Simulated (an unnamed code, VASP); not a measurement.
# Cross-check of HfO2 between VASP and the unnamed code

Aim: how closely do two programs agree when they are given the same cell, functional and k mesh? The cell is taken from a series of VASP runs on this material, whose earlier steps may have relaxed, scaled or displaced it; both programs get it as it stands. Valence electrons are named where the data sets of a main pair hold unlike numbers.

Calculated with the unnamed code; plane waves, with VASP 6.6.1 beside it; PBE with D3(BJ).

## (1) The starting structure

It takes space group Fm-3m (No. 225, cubic). Conventional cell: a = 5.049 Å, b = 5.049 Å, c = 5.049 Å, α = 90.00°, β = 90.00°, γ = 90.00°. Nearest to Hf lie 8 O at 2.19 Å. O has 4 Hf at 2.19 Å nearest. Farther neighbours and most contacts between anions are not listed.

Coordinates:

```cif
data_structure
_symmetry_space_group_name_H-M 'P 1'
_symmetry_Int_Tables_number 1
_cell_length_a 3.5699
_cell_length_b 3.5699
_cell_length_c 3.5699
_cell_angle_alpha 60.000
_cell_angle_beta 60.000
_cell_angle_gamma 60.000
_cell_volume 32.17
loop_
_atom_site_label
_atom_site_type_symbol
_atom_site_fract_x
_atom_site_fract_y
_atom_site_fract_z
_atom_site_occupancy
Hf1 Hf 0.00000 0.00000 0.00000 1
O2 O 0.25000 0.25000 0.25000 1
O3 O 0.75000 0.75000 0.75000 1
```

## (2) VASP: single point, PBE with D3(BJ)

A single point takes one fixed geometry, so differences don't come from the geometry; what else differs is listed under the comparison.

Lines of VASP's logs that name or quote its potential files are left out.

INCAR reads:

```
SYSTEM = HfO2
PREC = Accurate
ENCUT = 520
EDIFF = 1E-06
NELM = 100
ISMEAR = 0
SIGMA = 0.05
LREAL = .FALSE.
ALGO = Normal
GGA = PE
IVDW = 12
NBANDS = 17
LASPH = .TRUE.
LORBIT = 11
LWAVE = .FALSE.
LCHARG = .TRUE.
ISIF = 2
LELF = .TRUE.
LVHAR = .TRUE.
```

POSCAR reads:

```
HfO2
1.0
    0.0000000000      2.5242698519      2.5242698519
    2.5242698519      0.0000000000      2.5242698519
    2.5242698519      2.5242698519      0.0000000000
Hf O
1 2
Direct
    0.0000000000      0.0000000000      0.0000000000
    0.2500000000      0.2500000000      0.2500000000
    0.7500000000      0.7500000000      0.7500000000
```

KPOINTS reads:

```
Automatic mesh
0
Gamma
9 9 9
0 0 0
```

Potentials, in the order of the species: Hf_pv and O (PBE family, release 64).

Run with:

```
$ mpirun -np 2 vasp_std
```

Numbers of over 12 decimals in the logs are rounded to 6 here.

The program printed:

```text
[banner, memory and clock lines left out]
running    2 mpi-ranks, on    1 nodes
 distrk:  each k-point on    2 cores,    1 groups
 distr:  one band on    1 cores,    2 groups

 POSCAR found type information on POSCAR HfO
 POSCAR found :  2 types and       3 ions
 LDA part: xc-table for (Slater+PW92), standard interpolation
|                                                                             |
|           W    W    AA    RRRRR   N    N  II  N    N   GGGG   !!!           |
|           W    W   A  A   R    R  NN   N  II  NN   N  G    G  !!!           |
|           W    W  A    A  R    R  N N  N  II  N N  N  G       !!!           |
|           W WW W  AAAAAA  RRRRR   N  N N  II  N  N N  G  GGG   !            |
|           WW  WW  A    A  R   R   N   NN  II  N   NN  G    G                |
|           W    W  A    A  R    R  N    N  II  N    N   GGGG   !!!           |
|                                                                             |
|     The number of bands has been changed from the values supplied in        |
|     The orbitals not found in the WAVECAR file will be initialized with     |
|     random numbers, which is usually adequate. For correlated               |
|     calculations, however, you should redo the groundstate calculation.     |
|     I found NBANDS = 17. Now, NBANDS = 18.                                  |
|                                                                             |

 POSCAR, INCAR and KPOINTS ok, starting setup
 FFT: planning ... GRIDC
 FFT: planning ... GRID_SOFT
 FFT: planning ... GRID
 WAVECAR not read
 entering main loop
       N       E                     dE             d eps       ncg     rms          rms(c)
DAV:   1     0.906184468261E+02    0.90618E+02   -0.12806E+04  1260   0.122E+03
DAV:   2    -0.318070489642E+02   -0.12243E+03   -0.11764E+03  1604   0.290E+02
DAV:   3    -0.359724223575E+02   -0.41654E+01   -0.41487E+01  1458   0.466E+01
DAV:   4    -0.359965273013E+02   -0.24105E-01   -0.24098E-01  1556   0.396E+00
DAV:   5    -0.359966734186E+02   -0.14612E-03   -0.14612E-03  1408   0.285E-01    0.492E+01
DAV:   6    -0.303644619042E+02    0.56322E+01   -0.19994E+01  1290   0.324E+01    0.424E+01
DAV:   7    -0.302769641303E+02    0.87498E-01   -0.65439E-01  1436   0.669E+00    0.294E+01
DAV:   8    -0.302625668284E+02    0.14397E-01   -0.26651E-01  1388   0.476E+00    0.950E+00
DAV:   9    -0.302421471776E+02    0.20420E-01   -0.63553E-02  1336   0.211E+00    0.263E+00
DAV:  10    -0.302423032005E+02   -0.15602E-03   -0.32096E-03  1400   0.436E-01    0.192E-01
DAV:  11    -0.302423491042E+02   -0.45904E-04   -0.16515E-04  1464   0.113E-01    0.209E-01
DAV:  12    -0.302423600390E+02   -0.10935E-04   -0.35144E-05  1382   0.399E-02    0.141E-02
DAV:  13    -0.302423609614E+02   -0.92238E-06   -0.14463E-06  1380   0.921E-03
   1 F= -.30970690E+02 E0= -.30970690E+02  d E =-.113618E-17
```

Parts of OUTCAR (step 2):

```text
ion  position               nearest neighbor table
   1  0.000  0.000  0.000-   2 2.19   3 2.19   3 2.19   3 2.19   3 2.19   2 2.19   2 2.19   2 2.19

  LATTYP: Found a face centered cubic cell.
 ALAT       =     5.0485397038

 Subroutine GETGRP returns: Found 48 space group operations
 (whereof 48 operations were pure point group operations)

The static configuration has the point symmetry O_h .

 Found     35 irreducible k-points:

   k-points           NKPTS =     35   k-points in BZ     NKDIM =     35   number of bands    NBANDS=     18

   dimension x,y,z NGX =    28 NGY =   28 NGZ =   28
   dimension x,y,z NGXF=    56 NGYF=   56 NGZF=   56

   ENCUT  =  520.0 eV  38.22 Ry    6.18 a.u.   6.64  6.64  6.64*2*pi/ulx,y,z

   NELECT =      22.0000    total number of electrons

 k-points in reciprocal lattice and weights: Automatic mesh
   0.00000000  0.00000000  0.00000000       0.001
   0.11111111  0.00000000  0.00000000       0.011
   0.22222222  0.00000000  0.00000000       0.011
   0.33333333  0.00000000  0.00000000       0.011
   0.44444444  0.00000000  0.00000000       0.011
   0.11111111  0.11111111  0.00000000       0.008
   0.22222222  0.11111111  0.00000000       0.033
   0.33333333  0.11111111  0.00000000       0.033
   0.44444444  0.11111111  0.00000000       0.033
[...]
-0.33333333  0.44444444  0.11111111       0.033
  -0.33333333  0.44444444  0.22222222       0.033

 average (electrostatic) potential at core
       1 -37.1957       2 -69.4490       3 -69.4490

 E-fermi :   4.6261

 k-point     1 :       0.0000    0.0000    0.0000
  band No.  band energies     occupation
    ...
      7      -1.0324      2.00000
      8      -1.0324      2.00000
      9       3.7756      2.00000
     10       3.7756      2.00000
     11       3.7756      2.00000
     12       8.3004      0.00000
     13       8.3004      0.00000
     14      10.3276      0.00000
     15      14.9726      0.00000
     16      14.9726      0.00000
    ...

 k-point     2 :       0.1111    0.0000    0.0000
  band No.  band energies     occupation
    ...
      7      -0.9105      2.00000
      8      -0.6918      2.00000
      9       3.4043      2.00000
     10       3.5410      2.00000
     11       3.5410      2.00000
     12       8.5431      0.00000
     13       8.5431      0.00000
     14      10.8272      0.00000
     15      14.3832      0.00000
     16      14.7510      0.00000
    ...

 k-point     3 :       0.2222    0.0000    0.0000
  band No.  band energies     occupation
    ...
      7      -0.5954      2.00000
      8       0.1440      2.00000
      9       2.6149      2.00000
     10       3.0725      2.00000
     11       3.0725      2.00000
     12       8.9649      0.00000
     13       8.9649      0.00000
     14      11.5343      0.00000
     15      13.7006      0.00000
     16      14.3112      0.00000
    ...

 Edisp (eV)   -0.72833

  Total      -0.02668    -0.02668    -0.02668    -0.00000     0.00000     0.00000
  in kB      -1.32872    -1.32872    -1.32872    -0.00000     0.00000     0.00000
  external pressure =       -1.33 kB  Pullay stress =        0.00 kB

  energy-cutoff  :      520.00
  volume of cell :       32.17
      direct lattice vectors                 reciprocal lattice vectors
     0.000000000  2.524269852  2.524269852    -0.198077079  0.198077079  0.198077079
     2.524269852  0.000000000  2.524269852     0.198077079 -0.198077079  0.198077079
     2.524269852  2.524269852  0.000000000     0.198077079  0.198077079 -0.198077079

 POSITION                                       TOTAL-FORCE (eV/Angst)
 -----------------------------------------------------------------------------------
      0.00000      0.00000      0.00000         0.000000      0.000000      0.000000
      1.26213      1.26213      1.26213         0.000000      0.000000      0.000000
      3.78640      3.78640      3.78640        -0.000000     -0.000000     -0.000000
 -----------------------------------------------------------------------------------
    total drift:                                0.000000      0.000000      0.000000

  FREE ENERGIE OF THE ION-ELECTRON SYSTEM (eV)
  ---------------------------------------------------
  free  energy   TOTEN  =       -30.9706895462 eV

  energy  without entropy=      -30.9706895462  energy(sigma->0) =      -30.97068955

 total charge
# of ion       s       p       d       tot
------------------------------------------
    1        0.296   6.589   1.384   8.269
    2        1.562   3.562   0.000   5.124
    3        1.562   3.562   0.000   5.124
--------------------------------------------------
tot          3.420  13.712   1.384  18.516

[... 3 further parts left out ...]
```

Harder data sets than Hf_pv exist (the GW ones), and pressures, volumes and forces can shift noticeably with them.

## (3) the unnamed code: single point, PBE with D3(BJ)

The unnamed code runs on its default PAW (the set named soft_2) files.

The same cell, functional, mesh and smearing now go to the unnamed code, which takes its cutoff from its data sets.

input.yaml reads:

```yaml
crystal:
  lattice:
    - [0.0, 2.5242698519, 2.5242698519]
    - [2.5242698519, 0.0, 2.5242698519]
    - [2.5242698519, 2.5242698519, 0.0]
  atoms:
    - { symbol: Hf, position: [0.0, 0.0, 0.0] }
    - { symbol: O, position: [0.25, 0.25, 0.25] }
    - { symbol: O, position: [0.75, 0.75, 0.75] }
hamiltonian:
  xc: pbe
  pseudopotentials: { kind: paw }
  dispersion: d3bj
kpoints:
  mp_grid: { grid: [9, 9, 9] }
scf:
  occupations: { method: gaussian, width: 0.05 }
  n_extra_bands: 4
output:
  forces: true
  stress: true
  eigenvalues: true
```

Run with:

```
$ dft run input.yaml --threads 2 --pin off --max-ram 4608MiB --backend cpu --events-out ev --progress --plain --runs-dir out
```

The program printed:

```text
scf.n_extra_bands = 4 over 19 filled bands (N_el = 38.0): the run solves 23 bands
Engine: dft, aarch64-unknown-linux-gnu
Pseudopotentials: kind: paw
Pseudopotential: Hf, paw, valence charge 26, recommended cutoff 420 eV (normal), Hf.paw
Pseudopotential: O, paw, valence charge 6, recommended cutoff 420 eV (normal), O.paw
Functional definition: PBE
  parameter kappa = 0.804
  parameter beta = 0.066725
  exchange = pbe_x(kappa = kappa, mu = beta*pi^2/3)
  correlation = pbe_c(beta = beta)
Crystal: 3 atoms, lattice volume = 32.169 Å³
Basis set: ecut = 420 eV, 609 PW (Γ), exchange–correlation on 48×48×48 points (8 copies of the dense FFT grid, shifted against one another)
Bands: 23, of which v1, the nominal top of the filled ones, is band 19 counted from 1 (18 counted from 0)
Symmetry: 48 space group operations
Space group: Fm-3m (ITA 225), of the structure as read, at distance tolerance 3.2e-5 Å
k-points: 35 of 729
Non-local potential: Hf, projectors of the file, l = 0: 3, l = 1: 2, l = 2: 2, l = 3: 3
Non-local potential: O, projectors of the file, l = 0: 2, l = 1: 2, l = 2: 1
PAW form: soft (Blöchl's): semilocal exchange-correlation on the pseudo side does not see the compensation charge
PAW one-centre angular grid: Hf, 590 points (default); XC on 64 Gauss nodes
PAW one-centre angular grid: O, 110 points (default); XC on 64 Gauss nodes
Initial density: superposition of atomic densities (neutral atoms: chi_scale 0, normalization atom), corrected by the library's trained network
Initial wavefunctions: pseudopotential atomic-orbital guess
Functional: x = pbe(κ = 0.804, μ = 0.219515), c = pbe(β = 0.066725)
SCF iter   1: F=—  HF=-16862.115675 eV  |F-HF|=—  |Δ(HF+E_count)|=         —  Δρ=2.48e-3  dr2=1.38e-3  ethr=1.77e-3  ⟨swp⟩=4.6  Hψ=2950  notcnv=0
preconditioner: auto → none  [insulator: Δε(μ)=3.948 eV  Ē_g=18.341 eV  σ=0.050 eV  W_gap=1.00  n_scr=14 (ndim 8)  ℏωp=39.3 eV  f_vac=0.061  D(μ)=0.00/eV (n_scr^D=0)  ε∞_Penn≈5.6]
SCF iter   2: F=—  HF=-16862.116644 eV  |F-HF|=—  |Δ(HF+E_count)|=   9.70e-4  Δρ=1.82e-3  dr2=7.05e-4  ethr=3.62e-6  ⟨swp⟩=2.1  Hψ=1639  notcnv=0
SCF iter   3: F=—  HF=-16862.116600 eV  |F-HF|=—  |Δ(HF+E_count)|=   4.39e-5  Δρ=7.32e-4  dr2=6.90e-5  ethr=1.86e-6  ⟨swp⟩=2.0  Hψ=1252  notcnv=0
SCF iter   4: F=—  HF=-16862.116708 eV  |F-HF|=—  |Δ(HF+E_count)|=   1.08e-4  Δρ=9.18e-5  dr2=1.85e-6  ethr=1.81e-7  ⟨swp⟩=2.0  Hψ=1415  notcnv=0
SCF iter   5: F=—  HF=-16862.116708 eV  |F-HF|=—  |Δ(HF+E_count)|=   4.07e-7  Δρ=5.35e-5  dr2=5.81e-7  ethr=4.86e-9  ⟨swp⟩=2.1  Hψ=1449  notcnv=0
SCF iter   6: F=—  HF=-16862.116708 eV  |F-HF|=—  |Δ(HF+E_count)|=   8.25e-8  Δρ=2.68e-5  dr2=1.11e-7  ethr=1.53e-9  ⟨swp⟩=2.3  Hψ=1054  notcnv=0
SCF iter   7: F=-16862.116708 eV  HF=-16862.116708 eV  |F-HF|=1.39e-8  |Δ(HF+E_count)|=   2.92e-8  Δρ=9.45e-6  dr2=2.22e-8  ethr=2.63e-10  ⟨swp⟩=4.9  Hψ=3246  notcnv=0
SCF 1 converged in 7 iterations: F = -16862.116708 eV  dr2 = 2.22e-8
  greatest PAW one-centre occupation: 0.999 electrons in one spin orbital (limit 2), on the Hf atom at site 0 (counted from 0), in its partial waves of l = 3
SCF converged after 7 iterations
Free energy (F): -16862.116708 eV
Harris-Foulkes:  -16862.116708 eV  (|F-HF|=1.39e-8)
Internal energy: -16862.116708 eV  (E = F + TS)
E sigma→0 (E₀):  -16862.116708 eV
Fermi energy:    18.233627 eV
--- Per-component energies (eV) ---
  E_band       = 64.315150
  E_kinetic    = 773.524544
  E_local      = -5699.009095  (includes V_loc(G=0)·N_el)
  E_nonlocal   = -1147.056000
  E_hartree    = 2618.902554
  E_xc         = -448.323577
  E_vxc        = -455.596434  (∫ρ·V_xc dr)
  E_paw        = -7243.050258  (= ΣΔE_a)
  E_vpaw       = 1354.652263  (= ΣTr[D̂ρ^β])
  E_aug_tail   = 0.004995  (compensation charges beyond the density's cutoff)
  E_ewald      = -5716.381332
  E_disp       = -0.728540  (pairwise vdW)
  E_smearing   = -0.000000  (= −TS)
  E_closure    = -0.000000  (closes the sum)
  Σ components = -16862.116708   (vs F -16862.116708, Δ=0.00e0)
--- Forces (eV/Å), atoms counted from 1 ---
  atom   1  Hf    -0.00000000     0.00000000    -0.00000000
  atom   2  O      0.00000000     0.00000000     0.00000000
  atom   3  O     -0.00000000    -0.00000000    -0.00000000
  max |Σ_I F_I| component: 5.78e-19 eV/Å
--- Stress (GPa, compression-positive) ---
        3.758313       0.000000       0.000000
       -0.000000       3.758313       0.000000
        0.000000      -0.000000       3.758313
  P = ⅓ Tr σ = 3.7583 GPa (37.583 kbar)
--- Band table (eV; the first three rows and the last of 35) ---
  k-point 0: bands = [... 15 lower, 10.8441, 15.6968, 15.6968, 15.6968, 20.2302, 20.2302, 22.2025, 26.9110]
  k-point 1: bands = [... 15 lower, 11.1999, 15.3221, 15.4588, 15.4588, 20.4720, 20.4720, 22.6998, 26.3191]
  k-point 2: bands = [... 15 lower, 12.0599, 14.5239, 14.9866, 14.9866, 20.8920, 20.8920, 23.4151, 25.6266]
  k-point 34: bands = [... 15 lower, 13.4265, 13.8522, 14.9369, 15.9592, 21.1011, 21.5411, 23.5127, 23.6879]
```

It took 1.6 s on 2 threads of Arm Neoverse N1, shared host; peak memory 0.29 GiB.

The run ends at a pressure of 3.76 GPa.

## (4) Differences

Known differences besides the potentials themselves: the data sets hold 38 valence electrons in the unnamed code (on its default PAW (the set named soft_2) files) and 22 in VASP; the cutoff is 420 eV in the unnamed code and 520 eV in VASP. Total energies have different zeros and are not compared.

Compared:

```csv
quantity,unnamed code,VASP,difference
pressure (GPa),3.76,-0.13,+3.89
pressure without the unnamed code's Pulay correction (GPa),2.84,-0.13,+2.98
gap on the k mesh (eV),3.931,3.949,-0.018
```

A gap on the mesh is an upper bound, since the band edges may lie between its points; neither run holds spin-orbit coupling, which can move the band edges of a compound of Hf. The unnamed code's pressure holds a Pulay correction of 0.91 GPa; VASP's holds none.

## (5) What the set-up changes

Further runs change the set-up of one program: the unnamed code's method, potentials or start, or VASP's data sets, cutoff or form of LDA. The table gives the unnamed code less VASP for each quantity, since a change that brings one quantity closer may part another.

```csv
run,pressure (GPa),gap on the k mesh (eV),pressure without the unnamed code's Pulay correction (GPa)
as above,3.9,-0.018,3.0
The unnamed code's all-electron LAPW method,3.9,-0.026,
The unnamed code's larger PAW set (cutoff 900 eV),4.0,-0.027,3.9
norm-conserving potentials (cutoff 1240 eV),3.9,-0.022,3.8
```

Wall times of the further runs, in the table's order: the unnamed code 24 s, the unnamed code 5.2 s and the unnamed code 6.3 s, on 2 threads of Arm Neoverse N1, shared host.

## (6) VASP: band structure, PBE with D3(BJ)

The same path points are solved in both programs, so levels can be compared one by one.

INCAR reads:

```
SYSTEM = HfO2
PREC = Accurate
ENCUT = 520
EDIFF = 1E-06
NELM = 100
ISMEAR = 0
SIGMA = 0.05
LREAL = .FALSE.
ALGO = Normal
GGA = PE
IVDW = 12
NBANDS = 24
LASPH = .TRUE.
LORBIT = 11
LWAVE = .FALSE.
LCHARG = .FALSE.
KPAR = 2
```

POSCAR is that of step 2.

KPOINTS is that of step 2.

KPOINTS_OPT reads:

```
Line mode
16
Line-mode
Reciprocal
  0.00000000   0.00000000   0.00000000 GAMMA
  0.50000000   0.00000000   0.50000000 X

  0.50000000   0.00000000   0.50000000 X
  0.50000000   0.25000000   0.75000000 W

  0.50000000   0.25000000   0.75000000 W
  0.37500000   0.37500000   0.75000000 K

  0.37500000   0.37500000   0.75000000 K
  0.00000000   0.00000000   0.00000000 GAMMA

  0.00000000   0.00000000   0.00000000 GAMMA
  0.50000000   0.50000000   0.50000000 L

  0.50000000   0.50000000   0.50000000 L
  0.62500000   0.25000000   0.62500000 U

  0.62500000   0.25000000   0.62500000 U
  0.50000000   0.25000000   0.75000000 W

  0.50000000   0.25000000   0.75000000 W
  0.50000000   0.50000000   0.50000000 L

  0.50000000   0.50000000   0.50000000 L
  0.37500000   0.37500000   0.75000000 K

  0.62500000   0.25000000   0.62500000 U
  0.50000000   0.00000000   0.50000000 X
```

Run with:

```
$ mpirun -np 2 vasp_std
```

The program printed:

```text
[banner, memory and clock lines left out]
running    2 mpi-ranks, on    1 nodes
[...]
LDA part: xc-table for (Slater+PW92), standard interpolation
 POSCAR, INCAR and KPOINTS ok, starting setup
[...]
entering main loop
       N       E                     dE             d eps       ncg     rms          rms(c)
DAV:   1     0.851879584415E+02    0.85188E+02   -0.11849E+04  1680   0.908E+02
DAV:   2    -0.324357851319E+02   -0.11762E+03   -0.11329E+03  2104   0.246E+02
DAV:   3    -0.359839053096E+02   -0.35481E+01   -0.35385E+01  2064   0.354E+01
DAV:   4    -0.359966161053E+02   -0.12711E-01   -0.12710E-01  1864   0.238E+00
[...]
DAV:  11    -0.302423629338E+02   -0.93965E-04   -0.24818E-04  1792   0.119E-01    0.385E-01
DAV:  12    -0.302423602252E+02    0.27086E-05   -0.17847E-05  1824   0.256E-02    0.891E-02
DAV:  13    -0.302423609591E+02   -0.73392E-06   -0.28484E-06  1792   0.935E-03
   1 F= -.30970690E+02 E0= -.30970690E+02  d E =-.267031E-14
 Start KPOINTS_OPT (optional k-point list driver)
k-point batch [1-35\160]
       N       E                     dE             ncg
DAV:   1    -0.231922516515E+04   -0.26168E+05     1680
DAV:   2    -0.633181862259E+04   -0.40126E+04     2120
DAV:   3    -0.646539766057E+04   -0.13358E+03     1952
DAV:   4    -0.646592569103E+04   -0.52803E+00     1976
DAV:   5    -0.646592829358E+04   -0.26026E-02     1984
DAV:   6    -0.646592831346E+04   -0.19883E-04     1928
DAV:   7    -0.646592831364E+04   -0.17228E-06     1472
[...]
k-point batch [141-160\160]
       N       E                     dE             ncg
DAV:   1     0.108561096050E+05   -0.19341E+05      960
DAV:   2     0.856596649167E+04   -0.22901E+04     1176
DAV:   3     0.848812406891E+04   -0.77842E+02     1144
DAV:   4     0.848782886387E+04   -0.29521E+00     1040
DAV:   5     0.848782744852E+04   -0.14154E-02     1176
DAV:   6     0.848782743774E+04   -0.10779E-04     1040
DAV:   7     0.848782743764E+04   -0.94133E-07      856
```

Parts of OUTCAR (step 6):

```text
 Edisp (eV)   -0.72833

  Total      -0.02799    -0.02799    -0.02799     0.00000    -0.00000     0.00000
  in kB      -1.39419    -1.39419    -1.39419     0.00000    -0.00000     0.00000
  external pressure =       -1.39 kB  Pullay stress =        0.00 kB

 POSITION                                       TOTAL-FORCE (eV/Angst)
 -----------------------------------------------------------------------------------
      0.00000      0.00000      0.00000         0.000000     -0.000000      0.000000
      1.26213      1.26213      1.26213         0.000000      0.000000     -0.000000
      3.78640      3.78640      3.78640        -0.000000     -0.000000      0.000000
 -----------------------------------------------------------------------------------
    total drift:                                0.000000      0.000000      0.000000

  FREE ENERGIE OF THE ION-ELECTRON SYSTEM (eV)
  ---------------------------------------------------
  free  energy   TOTEN  =       -30.9706895439 eV

  energy  without entropy=      -30.9706895439  energy(sigma->0) =      -30.97068954

[... 1 part as in an earlier step ...]

[... 2 further parts left out ...]
[key lines of the parts left out:]
E-fermi :   4.5905
```

Spin-orbit coupling is off here; with elements this heavy it splits and shifts levels by tenths of an eV or more.

[end of part 1 of 2]

[Lines on the potential files, build, host, timing and source positions are cut from VASP's logs without a mark.]

[Logs are printed without paths, hosts, clocks, repeated set-up lines and the standing remarks that a program may print on its own settings, such as how far it seeks lower states.]

[Hosts, paths, dates, database ids (printed as entryN), source tags and the programs' standing remarks are cut or masked in the printed files.]

[VASP runs that did not converge can be left out without a line of their own.]
